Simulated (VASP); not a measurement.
# ZnSe (Stilleite) (F-43m) in VASP: single point with PBE

Aim: the single point of ZnSe (Stilleite) with PBE.

Everything below comes from runs of VASP 6.6.1. Logs are shortened: lines on timing, memory, paths and dates and some standing lists are left out, and cuts for length are marked.

**The experiment to reproduce.**

From “Alloy Disordering Effects on the Thermal Conductivity and Energy Gap Temperature Dependence of Cd1−xZnxSe Ternary Crystals Grown by the Bridgman Method”, 2023, pmc:10253836, for a bulk crystal of ZnSe at 300 K: band gap 2.695 ± 0.003 eV (an exciton energy, a little under the gap).

The results are compared with them further down.

**1. Starting point**

It takes space group F-43m (No. 216, cubic). The conventional cell has a = 5.668 Å, b = 5.668 Å, c = 5.668 Å, α = 90.00°, β = 90.00°, γ = 90.00°. Zn (site symmetry -43m) has 4 Se at 2.45 Å as nearest neighbours. Se (site symmetry -43m) is surrounded by 4 Zn at 2.45 Å.

**2. Single point, PBE**

The input, INCAR:

```
SYSTEM = ZnSe
ALGO = Normal
EDIFF = 1E-6
ENCUT = 520
GGA = PE
ISIF = 2
ISMEAR = 0
LASPH = .TRUE.
LCHARG = .FALSE.
LREAL = .FALSE.
LWAVE = .FALSE.
NBANDS = 16
NELM = 100
PREC = Accurate
SIGMA = 0.01
```

The input, KPOINTS:

```
k-points
0
G
  8 8 8
  0 0 0
```

The input, POSCAR:

```
ZnSe
1.0
    0.0000000000      2.8338000000      2.8338000000
    2.8338000000      0.0000000000      2.8338000000
    2.8338000000      2.8338000000      0.0000000000
Zn Se
1 1
Direct
    0.0000000000      0.0000000000      0.0000000000
    0.2500000000      0.2500000000      0.2500000000
```

Potentials or basis: VASP PAW PBE potentials, release 64 (Zn, Se).

Started as:

```
$ cat potpaw_PBE.64/Zn/POTCAR potpaw_PBE.64/Se/POTCAR > POTCAR
$ mpirun -np 1 vasp_std > vasp.out
```

OUTCAR:

```text
SYSTEM = ZnSe
   EDIFF = 1E-6
   ENCUT = 520
   GGA = PE
   ISIF = 2
   ISMEAR = 0
   LASPH = .TRUE.
   LREAL = .FALSE.
   NELM = 100
   PREC = Accurate

 ion  position               nearest neighbor table
   1  0.000  0.000  0.000-   2 2.45   2 2.45   2 2.45   2 2.45
   2  0.250  0.250  0.250-   1 2.45   1 2.45   1 2.45   1 2.45

  LATTYP: Found a face centered cubic cell.
 ALAT       =     5.6676000000

  Lattice vectors:

 A1 = (   0.0000000000,   2.8338000000,   2.8338000000)
 A2 = (   2.8338000000,   0.0000000000,   2.8338000000)
 A3 = (   2.8338000000,   2.8338000000,   0.0000000000)

Analysis of symmetry for initial positions (statically):
=====================================================================
 Subroutine PRICEL returns:
 Original cell was already a primitive cell.

 Routine SETGRP: Setting up the symmetry group for a
 face centered cubic supercell.

 Subroutine GETGRP returns: Found 24 space group operations
 (whereof 24 operations were pure point group operations)
 out of a pool of 48 trial point group operations.

The static configuration has the point symmetry T_d .

Analysis of symmetry for dynamics (positions and initial velocities):
=====================================================================
 Subroutine PRICEL returns:
 Original cell was already a primitive cell.

 Routine SETGRP: Setting up the symmetry group for a
 face centered cubic supercell.

 Subroutine GETGRP returns: Found 24 space group operations
 (whereof 24 operations were pure point group operations)
 out of a pool of 48 trial point group operations.

The dynamic configuration has the point symmetry T_d .

 Subroutine INISYM returns: Found 24 space group operations
 (whereof 24 operations are pure point group operations),
 and found     1 'primitive' translations

----------------------------------------------------------------------------------------

                                     Primitive cell

  volume of cell :      45.5132

  direct lattice vectors                    reciprocal lattice vectors
     0.000000000  2.833800000  2.833800000    -0.176441527  0.176441527  0.176441527
     2.833800000  0.000000000  2.833800000     0.176441527 -0.176441527  0.176441527
     2.833800000  2.833800000  0.000000000     0.176441527  0.176441527 -0.176441527

  length of vectors
     4.007598393  4.007598393  4.007598393     0.305605690  0.305605690  0.305605690

[... 75 lines left out ...]
   LNONCOLLINEAR =      F non collinear calculations
   LSORBIT =      F    spin-orbit coupling
   LASPH  =      T    aspherical Exc in radial PAW
   ENCUT  =  520.0 eV  38.22 Ry    6.18 a.u.   7.45  7.45  7.45*2*pi/ulx,y,z
   NELM   =    100;   NELMIN=  2; NELMDL= -5     # of ELM steps
   EDIFF  = 0.1E-05   stopping-criterion for ELM
   LREAL  =      F    real-space projection
   EDIFFG = 0.1E-04   stopping-criterion for IOM
   NSW    =      0    number of steps for IOM
   IBRION =     -1    ionic relax: 0-MD 1-quasi-New 2-CG
   NFREE  =      0    steps in history (QN), initial steepest desc. (CG)
   ISIF   =      2    stress and relaxation
   ISYM   =      2    0-nonsym 1-usesym 2-fastsym
   POTIM  = 0.5000    time-step for ionic-motion
   TEBEG  =    0.0;   TEEND  =   0.0 temperature during run
   PSTRESS=    0.0 pullay stress
   NELECT =      18.0000    total number of electrons
   NUPDOWN=      -1.0000    fix difference up-down
   EMIN   =  10.00;   EMAX   =-10.00  energy-range for DOS
   EFERMI =   0.00;   METHOD = LEGACY
   ISMEAR =     0;   SIGMA  =   0.01  broadening in eV -4-tet -1-fermi 0-gaus
   EFERMI_NEDOS =   21; number of points for ismear=-14 and -15
   IALGO  =     38    algorithm
   IMIX   =      4    mixing-type and parameters
     AMIX     =   0.40;   BMIX     =  1.00
     AMIX_MAG =   1.60;   BMIX_MAG =  1.00
  volume/ion in A,a.u.               =      22.76       153.57
  Fermi-wavevector in a.u.,A,eV,Ry     =   1.201673  2.270834 19.647073  1.444019
  Thomas-Fermi vector in A             =   2.337476
   LORBIT       =      0    0 simple, 1 ext, 2 COOP (PROOUT), +10 PAW based schemes
   GGA     = PE    functional components
   LHFCALC =     F    Hartree Fock is set to
   AEXX    =    0.0000 exact exchange contribution
   IVDW    =     0    specifies the selected vdW correction
   LEPSILON=     F    determine dielectric tensor
   LRPA    =     F    only Hartree local field effects (RPA)
 non-spin polarized calculation
 Gauss-broadening in eV      SIGMA  =   0.01
  energy-cutoff  :      520.00
  volume of cell :       45.51
 maximum number of plane-waves:      1243
 NGX is ok and might be reduce to    30
   NGX = 15   NGY = 15   NGZ = 15

 number of electron      18.0000012 magnetization

 Free energy of the ion-electron system (eV)
  ---------------------------------------------------
  ext. energy  EPLUGINS =         0.00000000
  ---------------------------------------------------
  free energy    TOTEN  =        -6.02011776 eV

  energy without entropy =       -6.02011776  energy(sigma->0) =       -6.02011776

 E-fermi :   1.7292     XC(G=0):  -9.3217

 val. band max:        1.6132281789   @ k =   0.0000   0.0000   0.0000
 cond. band min:       2.9034666706   @ k =   0.0000   0.0000   0.0000
 fundamental gap:      1.2902384917
 Fermi energy:         1.7291886581

 k-point     1 :       0.0000    0.0000    0.0000
  band No.  band energies     occupation
      1     -11.6459      2.00000
      2      -4.9328      2.00000
      3      -4.9328      2.00000
      4      -4.9328      2.00000
      5      -4.5631      2.00000
      6      -4.5631      2.00000
[... 433 lines left out ...]
      3      -4.7921      2.00000
      4      -4.5949      2.00000
      5      -4.5560      2.00000
      6      -4.3539      2.00000
[... 8 lines left out ...]
     15      14.3637      0.00000
     16      15.1802      0.00000

 [... further k-points ...]
[... 5 lines left out ...]
  --------------------------------------------------------------------------------------
  -------------------------------------------------------------------------------------
  Total        0.6664942      0.6664942      0.6664942     -0.0000000      0.0000000     -0.0000000
  in kB       23.4622342     23.4622342     23.4622342     -0.0000000      0.0000000     -0.0000000
  external PRESSURE =      23.4622342 kB  Pullay stress =       0.0000000 kB

 VOLUME and BASIS-vectors are now :
 -----------------------------------------------------------------------------
  energy-cutoff  :      520.00
  volume of cell :       45.51
      direct lattice vectors                 reciprocal lattice vectors
     0.000000000  2.833800000  2.833800000    -0.176441527  0.176441527  0.176441527
     2.833800000  0.000000000  2.833800000     0.176441527 -0.176441527  0.176441527
     2.833800000  2.833800000  0.000000000     0.176441527  0.176441527 -0.176441527

 POSITION                                       TOTAL-FORCE (eV/Angst)
 -----------------------------------------------------------------------------------
      0.00000      0.00000      0.00000        -0.000000     -0.000000     -0.000000
      1.41690      1.41690      1.41690         0.000000      0.000000      0.000000
 -----------------------------------------------------------------------------------
    total drift:                               -0.000001     -0.000001     -0.000001

  FREE ENERGIE OF THE ION-ELECTRON SYSTEM (eV)
  ---------------------------------------------------
  free  energy   TOTEN  =        -6.0201177556 eV

  energy  without entropy=       -6.0201177556  energy(sigma->0) =       -6.02011776
```

OSZICAR:

```text
N       E                     dE             d eps       ncg     rms          rms(c)
DAV:   1     0.875331305678E+02    0.87533E+02   -0.87207E+03   936   0.128E+03
DAV:   2    -0.699715429046E+00   -0.88233E+02   -0.83031E+02  1024   0.252E+02
DAV:   3    -0.626278922746E+01   -0.55631E+01   -0.55398E+01  1144   0.615E+01
DAV:   4    -0.630812284473E+01   -0.45334E-01   -0.45329E-01  1120   0.591E+00
DAV:   5    -0.630833350901E+01   -0.21066E-03   -0.21066E-03  1176   0.368E-01    0.475E+00
DAV:   6    -0.603903894772E+01    0.26929E+00   -0.53268E-01  1368   0.238E+01    0.363E+00
DAV:   7    -0.601999409138E+01    0.19045E-01   -0.15361E-01  1064   0.349E+00    0.154E+00
DAV:   8    -0.601978330937E+01    0.21078E-03   -0.43584E-03  1272   0.670E-01    0.450E-01
DAV:   9    -0.602001572164E+01   -0.23241E-03   -0.10871E-03  1080   0.250E-01    0.662E-02
DAV:  10    -0.602012344375E+01   -0.10772E-03   -0.19278E-04  1176   0.104E-01    0.217E-02
DAV:  11    -0.602011645095E+01    0.69928E-05   -0.36262E-05  1096   0.516E-02    0.470E-03
DAV:  12    -0.602011756896E+01   -0.11180E-05   -0.49383E-06  1184   0.131E-02    0.267E-03
DAV:  13    -0.602011775555E+01   -0.18659E-06   -0.48342E-07   864   0.522E-03
   1 F= -.60201178E+01 E0= -.60201178E+01  d E =-.131910E-62
```

Wall time 21 s (1 thread of AMD EPYC 7R43 (Zen 3), shared host); peak memory 0.14 GiB.

Results:

```yaml
Free_energy: -6.0201 eV
Pressure: 2.3 GPa
Band_gap_on_the_k_mesh: 1.29 eV, direct
```

**3. Comparison with measurements**

Step 2. A measured gap of ZnSe is 2.695 eV (an exciton energy, a little under the gap; 300 K; “Alloy Disordering Effects on the Thermal Conductivity and Energy Gap Temperature Dependence of Cd1−xZnxSe Ternary Crystals Grown by the Bridgman Method”, 2023, pmc:10253836); the calculated 1.29 eV misses it by -1.40 eV. So large a miss can be the level of theory's own, or it may mean another phase, state or a wrong row. Spin-orbit coupling on Se is left out. The value is that of PBE, without temperature or zero-point motion. Semilocal functionals fall short of measured gaps as a rule.
